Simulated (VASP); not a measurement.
# BW (Cmcm) in VASP: single point with r2SCAN

Aim: the single point of BW with r2SCAN.

Program: VASP 6.6.1. These are calculated values, not measurements. Logs are shortened: lines on timing, memory, paths and dates and some standing lists are left out, and cuts for length are marked.

## (1) The cell of the first run

Symmetry: Cmcm, No. 63, orthorhombic system. The conventional cell has a = 3.162 Å, b = 8.457 Å, c = 3.095 Å, α = 90.00°, β = 90.00°, γ = 90.00°. Within 2.5 Å of B (site symmetry m2m) lie 2 B at 1.86 Å and 7 W at 2.32 to 2.49 Å. Within 3.2 Å of W (site symmetry m2m) lie 7 B at 2.32 to 2.49 Å and 10 W at 2.84 to 3.16 Å.

## (2) Single point, r2SCAN

File POSCAR:

```
BW
1.0
    1.5810055093     -4.2285523598      0.0000000000
    1.5810055093      4.2285523598      0.0000000000
    0.0000000000      0.0000000000      3.0947828588
B W
2 2
Direct
    0.5614151882      0.4385848118      0.2500000000
    0.4385848118      0.5614151882      0.7500000000
    0.8554187263      0.1445812737      0.2500000000
    0.1445812737      0.8554187263      0.7500000000
```

File INCAR.step1:

```
SYSTEM = BW
PREC = Accurate
ENCUT = 520
ISMEAR = 0
SIGMA = 0.1
LREAL = .False.
LASPH = .True.
NELM = 60
NBANDS = 25
GGA = PE
ALGO = Normal
EDIFF = 1E-4
LWAVE = .True.
LCHARG = .False.
```

File INCAR.step2:

```
SYSTEM = BW
PREC = Accurate
ENCUT = 520
EDIFF = 1E-6
ISMEAR = 0
SIGMA = 0.1
LREAL = .False.
LASPH = .True.
NELM = 60
ALGO = Normal
ISIF = 2
LWAVE = .False.
LCHARG = .False.
METAGGA = R2SCAN
LMIXTAU = .True.
NBANDS = 25
ISTART = 1
```

File KPOINTS:

```
Automatic mesh
0
Gamma
  14 14 14
  0 0 0
```

Potentials or basis: VASP PAW PBE potentials, release 64 (B, W_sv).

Launch:

```sh
$ cat potpaw_PBE.64/B/POTCAR potpaw_PBE.64/W_sv/POTCAR > POTCAR
$ cp INCAR.step1 INCAR
$ mpirun -np 1 vasp_std > vasp.out
$ cp INCAR.step2 INCAR
$ mpirun -np 1 vasp_std > vasp.out
```

OUTCAR:

```text
SYSTEM = BW
   PREC = Accurate
   ENCUT = 520
   EDIFF = 1E-6
   ISMEAR = 0
   LREAL = .False.
   LASPH = .True.
   NELM = 60
   ISIF = 2
   METAGGA = R2SCAN
   ISTART = 1

 ion  position               nearest neighbor table
   1  0.561  0.439  0.250-   2 1.86   2 1.86   4 2.32   4 2.32   4 2.32   4 2.32   3 2.35   3 2.35
                             3 2.49
   2  0.439  0.561  0.750-   1 1.86   1 1.86   3 2.32   3 2.32   3 2.32   3 2.32   4 2.35   4 2.35
                             4 2.49
   3  0.855  0.145  0.250-   2 2.32   2 2.32   2 2.32   2 2.32   1 2.35   1 2.35   1 2.49   4 2.84
                             4 2.84   4 2.84   4 2.84   4 2.89   4 2.89
   4  0.145  0.855  0.750-   1 2.32   1 2.32   1 2.32   1 2.32   2 2.35   2 2.35   2 2.49   3 2.84
                             3 2.84   3 2.84   3 2.84   3 2.89   3 2.89

  LATTYP: Found a base centered orthorhombic cell.
 ALAT       =     3.1620110186
 B/A-ratio  =     2.6745968530
 C/A-ratio  =     0.9787387965

  Lattice vectors:

 A1 = (   1.5810055093,  -4.2285523598,   0.0000000000)
 A2 = (   1.5810055093,   4.2285523598,   0.0000000000)
 A3 = (   0.0000000000,   0.0000000000,   3.0947828588)

Analysis of symmetry for initial positions (statically):
=====================================================================
 Subroutine PRICEL returns:
 Original cell was already a primitive cell.

 Routine SETGRP: Setting up the symmetry group for a
 base centered orthorhombic supercell.

 Subroutine GETGRP returns: Found  8 space group operations
 (whereof  4 operations were pure point group operations)
 out of a pool of  8 trial point group operations.

The static configuration has the point symmetry C_2h.
 The point group associated with its full space group is D_2h.

Analysis of symmetry for dynamics (positions and initial velocities):
=====================================================================
 Subroutine PRICEL returns:
 Original cell was already a primitive cell.

 Routine SETGRP: Setting up the symmetry group for a
 base centered orthorhombic supercell.

 Subroutine GETGRP returns: Found  8 space group operations
 (whereof  4 operations were pure point group operations)
 out of a pool of  8 trial point group operations.

The dynamic configuration has the point symmetry C_2h.
 The point group associated with its full space group is D_2h.

 Subroutine INISYM returns: Found  8 space group operations
 (whereof  4 operations are pure point group operations),
 and found     1 'primitive' translations

----------------------------------------------------------------------------------------

                                     Primitive cell

  volume of cell :      41.3795

  direct lattice vectors                    reciprocal lattice vectors
     1.581005509 -4.228552360  0.000000000     0.316254432 -0.118243776  0.000000000
     1.581005509  4.228552360  0.000000000     0.316254432  0.118243776  0.000000000
     0.000000000  0.000000000  3.094782859     0.000000000  0.000000000  0.323124447

  length of vectors
     4.514447195  4.514447195  3.094782859     0.337636575  0.337636575  0.323124447

  position of ions in fractional coordinates (direct lattice)
     0.561415188  0.438584812  0.250000000
     0.438584812  0.561415188  0.750000000
     0.855418726  0.144581274  0.250000000
     0.144581274  0.855418726  0.750000000

  ion indices of the primitive-cell ions
   primitive index   ion index
                 1           1
                 2           2
                 3           3
                 4           4

----------------------------------------------------------------------------------------

 KPOINTS: Automatic mesh

Automatic generation of k-mesh.
 Grid dimensions read from file:
 generate k-points for:   14   14   14

 Generating k-lattice:

  Cartesian coordinates                     Fractional coordinates (reciprocal lattice)
     0.022589602 -0.008445984  0.000000000     0.071428571  0.000000000  0.000000000
     0.022589602  0.008445984  0.000000000     0.000000000  0.071428571  0.000000000
     0.000000000  0.000000000  0.023080318     0.000000000  0.000000000  0.071428571

  Length of vectors
     0.024116898  0.024116898  0.023080318

  Shift w.r.t. Gamma in fractional coordinates (k-lattice)
     0.000000000  0.000000000  0.000000000

 Subroutine IBZKPT returns following result:
 ===========================================

 Found    456 irreducible k-points:

 Following reciprocal coordinates:
            Coordinates               Weight
  0.000000  0.000000  0.000000      1.000000
  0.071429  0.000000  0.000000      4.000000
  0.142857  0.000000  0.000000      4.000000
  0.214286  0.000000  0.000000      4.000000
  0.285714  0.000000  0.000000      4.000000
  0.357143  0.000000  0.000000      4.000000
[... 16 lines left out ...]
  0.214286  0.142857  0.000000      4.000000
  0.285714  0.142857  0.000000      4.000000
 [... further k-points ...]
   k-points           NKPTS =    456   k-points in BZ     NKDIM =    456   number of bands    NBANDS=     25
   number of dos      NEDOS =    301   number of ions     NIONS =      4
   total plane-waves  NPLWV =  31104
   dimension x,y,z NGX =    36 NGY =   36 NGZ =   24
   dimension x,y,z NGXF=    72 NGYF=   72 NGZF=   48
   ions per type =               2   2
   NGX,Y,Z   is equivalent  to a cutoff of  13.26, 13.26, 12.89 a.u.
   NGXF,Y,Z  is equivalent  to a cutoff of  26.51, 26.51, 25.78 a.u.
 SYSTEM =  BW
   PREC   = accura    normal or accurate (medium, high low for compatibility)
   ISTART =      1    job   : 0-new  1-cont  2-samecut
   ICHARG =      0    charge: 1-file 2-atom 10-const
   ISPIN  =      1    spin polarized calculation?
   LNONCOLLINEAR =      F non collinear calculations
   LSORBIT =      F    spin-orbit coupling
   LASPH  =      T    aspherical Exc in radial PAW
   ENCUT  =  520.0 eV  38.22 Ry    6.18 a.u.   8.39  8.39  5.75*2*pi/ulx,y,z
   NELM   =     60;   NELMIN=  2; NELMDL=  0     # of ELM steps
   EDIFF  = 0.1E-05   stopping-criterion for ELM
   LREAL  =      F    real-space projection
   EDIFFG = 0.1E-04   stopping-criterion for IOM
   NSW    =      0    number of steps for IOM
   IBRION =     -1    ionic relax: 0-MD 1-quasi-New 2-CG
   NFREE  =      0    steps in history (QN), initial steepest desc. (CG)
   ISIF   =      2    stress and relaxation
   ISYM   =      2    0-nonsym 1-usesym 2-fastsym
   POTIM  = 0.5000    time-step for ionic-motion
   TEBEG  =    0.0;   TEEND  =   0.0 temperature during run
   PSTRESS=    0.0 pullay stress
   NELECT =      34.0000    total number of electrons
   NUPDOWN=      -1.0000    fix difference up-down
   EMIN   =  10.00;   EMAX   =-10.00  energy-range for DOS
   EFERMI =   0.00;   METHOD = LEGACY
   ISMEAR =     0;   SIGMA  =   0.10  broadening in eV -4-tet -1-fermi 0-gaus
   EFERMI_NEDOS =   21; number of points for ismear=-14 and -15
   IALGO  =     38    algorithm
   IMIX   =      4    mixing-type and parameters
     AMIX     =   0.40;   BMIX     =  1.00
     AMIX_MAG =   1.60;   BMIX_MAG =  1.00
  volume/ion in A,a.u.               =      10.34        69.81
  Fermi-wavevector in a.u.,A,eV,Ry     =   1.533343  2.897599 31.989221  2.351141
  Thomas-Fermi vector in A             =   2.640423
   LORBIT       =      0    0 simple, 1 ext, 2 COOP (PROOUT), +10 PAW based schemes
   METAGGA = R2SCAN    functional components
   LHFCALC =     F    Hartree Fock is set to
   AEXX    =    0.0000 exact exchange contribution
   IVDW    =     0    specifies the selected vdW correction
   LEPSILON=     F    determine dielectric tensor
   LRPA    =     F    only Hartree local field effects (RPA)
 non-spin polarized calculation
 Gauss-broadening in eV      SIGMA  =   0.10
  energy-cutoff  :      520.00
  volume of cell :       41.38
 maximum number of plane-waves:      1132
 NGX is ok and might be reduce to    36
   NGX = 17   NGY = 17   NGZ = 11

 number of electron      34.0000004 magnetization

 Free energy of the ion-electron system (eV)
  ---------------------------------------------------
  ext. energy  EPLUGINS =         0.00000000
  ---------------------------------------------------
  free energy    TOTEN  =      -118.80382120 eV

  energy without entropy =     -118.79575904  energy(sigma->0) =     -118.79979012

 E-fermi :  12.1246     XC(G=0): -15.0034

 val. band max:       12.1219061992   @ k =   0.5000   0.5000   0.1429
 cond. band min:      12.1261188651   @ k =   0.5000   0.2143   0.0000
 fundamental gap:      0.0042126659
 Fermi energy:        12.1246446997

 k-point     1 :       0.0000    0.0000    0.0000
  band No.  band energies     occupation
      1     -64.5025      2.00000
      2     -64.3815      2.00000
      3     -28.5506      2.00000
      4     -28.1371      2.00000
      5     -28.1327      2.00000
      6     -27.8910      2.00000
[... 17 lines left out ...]
     24      19.7326      0.00000
     25      20.1384      0.00000

 k-point     2 :       0.0714    0.0000    0.0000
  band No.  band energies     occupation
      1     -64.5005      2.00000
      2     -64.3823      2.00000
      3     -28.5457      2.00000
      4     -28.1517      2.00000
      5     -28.1308      2.00000
      6     -27.9041      2.00000
[... 17 lines left out ...]
     24      19.4375      0.00000
     25      19.7901      0.00000

 k-point     3 :       0.1429    0.0000    0.0000
  band No.  band energies     occupation
      1     -64.4950      2.00000
      2     -64.3849      2.00000
      3     -28.5334      2.00000
      4     -28.2026      2.00000
      5     -28.1124      2.00000
      6     -27.9385      2.00000
[... 17 lines left out ...]
     24      18.9304      0.00000
     25      19.4229      0.00000

 k-point     4 :       0.2143    0.0000    0.0000
  band No.  band energies     occupation
      1     -64.4863      2.00000
      2     -64.3892      2.00000
      3     -28.5204      2.00000
      4     -28.2718      2.00000
      5     -28.0837      2.00000
      6     -27.9799      2.00000
[... 17 lines left out ...]
     24      18.2773      0.00000
     25      19.4650      0.00000

 k-point     5 :       0.2857    0.0000    0.0000
  band No.  band energies     occupation
      1     -64.4755      2.00000
      2     -64.3951      2.00000
      3     -28.5154      2.00000
      4     -28.3446      2.00000
      5     -28.0477      2.00000
      6     -28.0104      2.00000
[... 17 lines left out ...]
     24      18.3165      0.00000
     25      19.9881      0.00000

 k-point     6 :       0.3571    0.0000    0.0000
  band No.  band energies     occupation
      1     -64.4638      2.00000
      2     -64.4024      2.00000
      3     -28.5220      2.00000
      4     -28.4078      2.00000
      5     -28.0192      2.00000
      6     -28.0084      2.00000
[... 17 lines left out ...]
     24      18.0721      0.00000
     25      20.3608      0.00000
[... 393 lines left out ...]
 k-point    21 :      -0.0714    0.0714    0.0000
  band No.  band energies     occupation
      1     -64.5012      2.00000
      2     -64.3827      2.00000
      3     -28.5406      2.00000
      4     -28.1376      2.00000
      5     -28.1327      2.00000
      6     -27.8860      2.00000
[... 17 lines left out ...]
     24      19.4873      0.00000
     25      19.5157      0.00000

 k-point    22 :       0.1429    0.1429    0.0000
  band No.  band energies     occupation
      1     -64.4796      2.00000
      2     -64.3909      2.00000
      3     -28.5424      2.00000
      4     -28.3183      2.00000
      5     -28.0625      2.00000
      6     -28.0394      2.00000
[... 17 lines left out ...]
     24      19.0045      0.00000
     25      19.9021      0.00000

 k-point    23 :       0.2143    0.1429    0.0000
  band No.  band energies     occupation
      1     -64.4691      2.00000
      2     -64.3971      2.00000
      3     -28.5553      2.00000
      4     -28.3679      2.00000
      5     -28.0625      2.00000
      6     -28.0272      2.00000
[... 17 lines left out ...]
     24      18.9394      0.00000
     25      19.5876      0.00000

 k-point    24 :       0.2857    0.1429    0.0000
  band No.  band energies     occupation
      1     -64.4582      2.00000
      2     -64.4050      2.00000
      3     -28.5694      2.00000
      4     -28.4013      2.00000
      5     -28.0585      2.00000
      6     -27.9899      2.00000
[... 17 lines left out ...]
     24      17.8864      0.00000
     25      19.8214      0.00000

 [... further k-points ...]
[... 5 lines left out ...]
  --------------------------------------------------------------------------------------
  -------------------------------------------------------------------------------------
  Total        0.2551181      0.2648709      0.2754048      0.0000000      0.0000000      0.0000000
  in kB        9.8779457     10.2555650     10.6634292      0.0000000      0.0000000      0.0000000
  external PRESSURE =      10.2656466 kB  Pullay stress =       0.0000000 kB

 VOLUME and BASIS-vectors are now :
 -----------------------------------------------------------------------------
  energy-cutoff  :      520.00
  volume of cell :       41.38
      direct lattice vectors                 reciprocal lattice vectors
     1.581005509 -4.228552360  0.000000000     0.316254432 -0.118243776  0.000000000
     1.581005509  4.228552360  0.000000000     0.316254432  0.118243776  0.000000000
     0.000000000  0.000000000  3.094782859     0.000000000  0.000000000  0.323124447

 POSITION                                       TOTAL-FORCE (eV/Angst)
 -----------------------------------------------------------------------------------
      1.58101     -0.51939      0.77370         0.000000      0.004019      0.000000
      1.58101      0.51939      2.32109         0.000000     -0.004019      0.000000
      1.58101     -3.00581      0.77370         0.000000     -0.006703     -0.000000
      1.58101      3.00581      2.32109         0.000000      0.006703      0.000000
 -----------------------------------------------------------------------------------
    total drift:                                0.000000      0.000000      0.000000

  FREE ENERGIE OF THE ION-ELECTRON SYSTEM (eV)
  ---------------------------------------------------
  free  energy   TOTEN  =      -118.8038211961 eV

  energy  without entropy=     -118.7957590383  energy(sigma->0) =     -118.79979012
```

It took 10 min on 1 thread of Intel Xeon 6975P-C (Granite Rapids), shared host; peak memory 0.49 GiB.

Results:

```
Free energy            : -118.8038 eV
Pressure               : 1.0 GPa
Largest force          : 0.007 eV/Å
Band gap on the k mesh : zero (bands 17 and 18 overlap by 4.60 eV)
```

Forces in eV/Å, atoms in the order of the input:
```
B    0.000  0.004  0.000
B    0.000 -0.004  0.000
W    0.000 -0.007  0.000
W    0.000  0.007  0.000
```

Caveat: the PAW data sets were made with another functional, which shifts forces and pressure a little; spin-orbit coupling is left out, which moves the levels of the heavy elements.
